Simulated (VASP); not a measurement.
# LiPb (P4mm) in VASP: single point with r2SCAN

Aim: the single point of LiPb with r2SCAN.

Program: VASP 6.6.1. These are calculated values, not measurements. Logs are shortened: lines on timing, memory, paths and dates and some standing lists are left out, and cuts for length are marked.

### Step 1. The cell of the first run

The structure is tetragonal, space group P4mm (No. 99). Conventional cell: a = 3.522 Å, b = 3.522 Å, c = 3.522 Å, α = 90.00°, β = 90.00°, γ = 90.00°. Li (site symmetry 4mm) has 8 Pb at 3.01 to 3.09 Å and 6 Li at 3.52 Å within 4.0 Å. Pb (site symmetry 4mm) has 8 Li at 3.01 to 3.09 Å and 6 Pb at 3.52 Å within 4.0 Å.

### Step 2. Single point, r2SCAN (all Pb atoms moved +0.062 Å, as atom 2 along Cartesian [1 0 0])

File POSCAR:

```
LiPb
1.0
    3.5220000000      0.0000000000      0.0000000000
    0.0000000000      3.5220000000      0.0000000000
    0.0000000000      0.0000000000      3.5220000000
Li Pb
1 1
Direct
    0.5000000000      0.5000000000      0.5000000000
    0.0177455991      0.0000000000      0.0000000000
```

File INCAR.step1:

```
SYSTEM = LiPb
PREC     = Accurate       ! precision mode
ENCUT    = 520            ! plane-wave cutoff, eV
ISMEAR   = 0              ! smearing method
SIGMA    = 0.15           ! smearing width, eV
LREAL    = .FALSE.        ! projectors in reciprocal space
LASPH    = .TRUE.         ! aspherical terms in the spheres
NELM     = 100            ! most SCF steps
NBANDS   = 16             ! bands
GGA      = PE             ! functional
ALGO     = Normal         ! electronic algorithm
EDIFF    = 1E-4           ! SCF threshold, eV
LWAVE    = .TRUE.         ! write WAVECAR
LCHARG   = .FALSE.        ! write CHGCAR
```

File INCAR.step2:

```
SYSTEM = LiPb
PREC     = Accurate       ! precision mode
ENCUT    = 520            ! plane-wave cutoff, eV
EDIFF    = 1E-7           ! SCF threshold, eV
ISMEAR   = 0              ! smearing method
SIGMA    = 0.15           ! smearing width, eV
LREAL    = .FALSE.        ! projectors in reciprocal space
LASPH    = .TRUE.         ! aspherical terms in the spheres
NELM     = 100            ! most SCF steps
ALGO     = Normal         ! electronic algorithm
ISIF     = 2              ! what is computed and relaxed
LWAVE    = .FALSE.        ! write WAVECAR
LCHARG   = .TRUE.         ! write CHGCAR
METAGGA  = R2SCAN         ! meta-GGA
LMIXTAU  = .TRUE.       
LELF     = .TRUE.         ! ELF
LVHAR    = .TRUE.       
NBANDS   = 16             ! bands
ISTART   = 1
```

File KPOINTS:

```
regular mesh
0
G
  14 14 14
  0 0 0
```

Potentials or basis: VASP PAW PBE potentials, release 64 (Li_sv, Pb_d).

Started as:

```bash
cat potpaw_PBE.64/Li_sv/POTCAR potpaw_PBE.64/Pb_d/POTCAR > POTCAR
cp INCAR.step1 INCAR
mpirun -np 1 vasp_std > vasp.out
cp INCAR.step2 INCAR
mpirun -np 1 vasp_std > vasp.out
```

OUTCAR:

```text
SYSTEM = LiPb
   PREC = Accurate
   ENCUT = 520
   EDIFF = 1E-7
   ISMEAR = 0
   LREAL = .FALSE.
   LASPH = .TRUE.
   NELM = 100
   ISIF = 2
   METAGGA = R2SCAN
   ISTART = 1

 ion  position               nearest neighbor table
   1  0.500  0.500  0.500-   2 3.01   2 3.01   2 3.01   2 3.01   2 3.09   2 3.09   2 3.09   2 3.09

   2  0.018  0.000  0.000-   1 3.01   1 3.01   1 3.01   1 3.01   1 3.09   1 3.09   1 3.09   1 3.09

  LATTYP: Found a simple cubic cell.
 ALAT       =     3.5220000000

  Lattice vectors:

 A1 = (   3.5220000000,   0.0000000000,   0.0000000000)
 A2 = (   0.0000000000,   3.5220000000,   0.0000000000)
 A3 = (   0.0000000000,   0.0000000000,   3.5220000000)

Analysis of symmetry for initial positions (statically):
=====================================================================
 Subroutine PRICEL returns:
 Original cell was already a primitive cell.

 Routine SETGRP: Setting up the symmetry group for a
 simple cubic supercell.

 Subroutine GETGRP returns: Found  8 space group operations
 (whereof  8 operations were pure point group operations)
 out of a pool of 48 trial point group operations.

The static configuration has the point symmetry C_4v.

Analysis of symmetry for dynamics (positions and initial velocities):
=====================================================================
 Subroutine PRICEL returns:
 Original cell was already a primitive cell.

 Routine SETGRP: Setting up the symmetry group for a
 simple cubic supercell.

 Subroutine GETGRP returns: Found  8 space group operations
 (whereof  8 operations were pure point group operations)
 out of a pool of 48 trial point group operations.

The dynamic configuration has the point symmetry C_4v.

 Subroutine INISYM returns: Found  8 space group operations
 (whereof  8 operations are pure point group operations),
 and found     1 'primitive' translations

----------------------------------------------------------------------------------------

                                     Primitive cell

  volume of cell :      43.6886

  direct lattice vectors                    reciprocal lattice vectors
     3.522000000  0.000000000  0.000000000     0.283929585  0.000000000  0.000000000
     0.000000000  3.522000000  0.000000000     0.000000000  0.283929585  0.000000000
     0.000000000  0.000000000  3.522000000     0.000000000  0.000000000  0.283929585

  length of vectors
     3.522000000  3.522000000  3.522000000     0.283929585  0.283929585  0.283929585

[... 81 lines left out ...]
   LREAL  =      F    real-space projection
   EDIFFG = 0.1E-05   stopping-criterion for IOM
   NSW    =      0    number of steps for IOM
   IBRION =     -1    ionic relax: 0-MD 1-quasi-New 2-CG
   NFREE  =      0    steps in history (QN), initial steepest desc. (CG)
   ISIF   =      2    stress and relaxation
   ISYM   =      2    0-nonsym 1-usesym 2-fastsym
   POTIM  = 0.5000    time-step for ionic-motion
   TEBEG  =    0.0;   TEEND  =   0.0 temperature during run
   PSTRESS=    0.0 pullay stress
   NELECT =      17.0000    total number of electrons
   NUPDOWN=      -1.0000    fix difference up-down
   EMIN   =  10.00;   EMAX   =-10.00  energy-range for DOS
   EFERMI =   0.00;   METHOD = LEGACY
   ISMEAR =     0;   SIGMA  =   0.15  broadening in eV -4-tet -1-fermi 0-gaus
   EFERMI_NEDOS =   21; number of points for ismear=-14 and -15
   IALGO  =     38    algorithm
   IMIX   =      4    mixing-type and parameters
     AMIX     =   0.40;   BMIX     =  1.00
     AMIX_MAG =   1.60;   BMIX_MAG =  1.00
  volume/ion in A,a.u.               =      21.84       147.41
  Fermi-wavevector in a.u.,A,eV,Ry     =   1.195185  2.258572 19.435475  1.428467
  Thomas-Fermi vector in A             =   2.331157
   LORBIT       =      0    0 simple, 1 ext, 2 COOP (PROOUT), +10 PAW based schemes
   METAGGA = R2SCAN    functional components
   LHFCALC =     F    Hartree Fock is set to
   AEXX    =    0.0000 exact exchange contribution
   IVDW    =     0    specifies the selected vdW correction
   LEPSILON=     F    determine dielectric tensor
   LRPA    =     F    only Hartree local field effects (RPA)
 non-spin polarized calculation
 Gauss-broadening in eV      SIGMA  =   0.15
  energy-cutoff  :      520.00
  volume of cell :       43.69
 maximum number of plane-waves:      1208
 NGX is ok and might be reduce to    28
   NGX = 13   NGY = 13   NGZ = 13

 number of electron      17.0000015 magnetization

 Free energy of the ion-electron system (eV)
  ---------------------------------------------------
  ext. energy  EPLUGINS =         0.00000000
  ---------------------------------------------------
  free energy    TOTEN  =       -59.33219947 eV

  energy without entropy =      -59.32444649  energy(sigma->0) =      -59.32832298

 E-fermi :   5.6408     XC(G=0): -10.2519

 val. band max:        5.6397898603   @ k =   0.2143   0.0000   0.2857
 cond. band min:       5.6421265081   @ k =   0.3571   0.2857   0.2857
 fundamental gap:      0.0023366478
 Fermi energy:         5.6408025797

 k-point     1 :       0.0000    0.0000    0.0000
  band No.  band energies     occupation
      1     -42.8813      2.00000
      2     -11.8699      2.00000
      3     -11.8699      2.00000
      4     -11.5903      2.00000
      5     -11.5900      2.00000
      6     -11.5900      2.00000
[... 433 lines left out ...]
      3     -11.7150      2.00000
      4     -11.6504      2.00000
      5     -11.6445      2.00000
      6     -11.5898      2.00000
[... 8 lines left out ...]
     15      17.2155      0.00000
     16      18.4476      0.00000

 [... further k-points ...]

------------------------ aborting loop because EDIFF is reached ----------------------------------------

  FORCE on cell =-STRESS in cart. coord.  units (eV):
  Direction    XX          YY          ZZ          XY          YZ          ZX
  --------------------------------------------------------------------------------------
  -------------------------------------------------------------------------------------
  Total        0.0971930      0.1075164      0.1075164      0.0000000      0.0000000      0.0000000
  in kB        3.5643271      3.9429143      3.9429143      0.0000000      0.0000000      0.0000000
  external PRESSURE =       3.8167186 kB  Pullay stress =       0.0000000 kB

 VOLUME and BASIS-vectors are now :
 -----------------------------------------------------------------------------
  energy-cutoff  :      520.00
  volume of cell :       43.69
      direct lattice vectors                 reciprocal lattice vectors
     3.522000000  0.000000000  0.000000000     0.283929585  0.000000000  0.000000000
     0.000000000  3.522000000  0.000000000     0.000000000  0.283929585  0.000000000
     0.000000000  0.000000000  3.522000000     0.000000000  0.000000000  0.283929585

 POSITION                                       TOTAL-FORCE (eV/Angst)
 -----------------------------------------------------------------------------------
      1.76100      1.76100      1.76100         0.107022      0.000000     -0.000000
      0.06250      0.00000      0.00000        -0.107022     -0.000000      0.000000
 -----------------------------------------------------------------------------------
    total drift:                                0.018404      0.000000     -0.000000

  FREE ENERGIE OF THE ION-ELECTRON SYSTEM (eV)
  ---------------------------------------------------
  free  energy   TOTEN  =       -59.3321994686 eV

  energy  without entropy=      -59.3244464922  energy(sigma->0) =      -59.32832298
```

OUTCAR.step1:

```text
SYSTEM = LiPb
   PREC = Accurate
   ENCUT = 520
   ISMEAR = 0
   LREAL = .FALSE.
   LASPH = .TRUE.
[... 679 lines left out ...]
      1.76100      1.76100      1.76100         0.100901      0.000000     -0.000000
      0.06250      0.00000      0.00000        -0.100901      0.000000      0.000000
 -----------------------------------------------------------------------------------
    total drift:                               -0.000171      0.000000     -0.000000

  FREE ENERGIE OF THE ION-ELECTRON SYSTEM (eV)
  ---------------------------------------------------
  free  energy   TOTEN  =        -6.0189329269 eV

  energy  without entropy=       -6.0113715802  energy(sigma->0) =       -6.01515225
```

OSZICAR.step1:

```text
N       E                     dE             d eps       ncg     rms          rms(c)
DAV:   1     0.131836268663E+03    0.13184E+03   -0.77506E+03  9232   0.115E+03
DAV:   2     0.312545659107E+01   -0.12871E+03   -0.12371E+03 10152   0.309E+02
DAV:   3    -0.586917402717E+01   -0.89946E+01   -0.88926E+01 17288   0.729E+01
DAV:   4    -0.606642068652E+01   -0.19725E+00   -0.19648E+00 10944   0.869E+00
DAV:   5    -0.607435421039E+01   -0.79335E-02   -0.79285E-02 14896   0.171E+00    0.115E+00
DAV:   6    -0.602990542148E+01    0.44449E-01   -0.55705E-02 12024   0.364E+00    0.542E-01
DAV:   7    -0.601973926159E+01    0.10166E-01   -0.20288E-02 12936   0.192E+00    0.158E-01
DAV:   8    -0.601892792431E+01    0.81134E-03   -0.14190E-03 13528   0.483E-01    0.161E-02
DAV:   9    -0.601893292694E+01   -0.50026E-05   -0.10055E-04  9544   0.103E-01
   1 F= -.60189329E+01 E0= -.60151523E+01  d E =-.756135E-02
```

It took 5.8 min on 1 thread of Intel Xeon 6975P-C (Granite Rapids), shared host; peak memory 0.32 GiB.

Results:

- Free energy: -59.3322 eV
- Largest force: 0.107 eV/Å
- Band gap on the k mesh: zero (an odd number of electrons rules out a gap without spin polarisation)

Forces on the atoms (eV/Å):
```
Li   0.107  0.000  0.000
Pb  -0.107  0.000  0.000
```

Caveat: the cell differs from its parent crystal (all Pb atoms moved +0.062 Å, as atom 2 along Cartesian [1 0 0]); the cutoff is under 1.25 times the usual one of these potentials, so pressure, stress and relaxed cells hold a basis-set (Pulay) error; the PAW data sets were made with another functional, which shifts forces and pressure a little; spin-orbit coupling is left out, which moves the levels of the heavy elements.
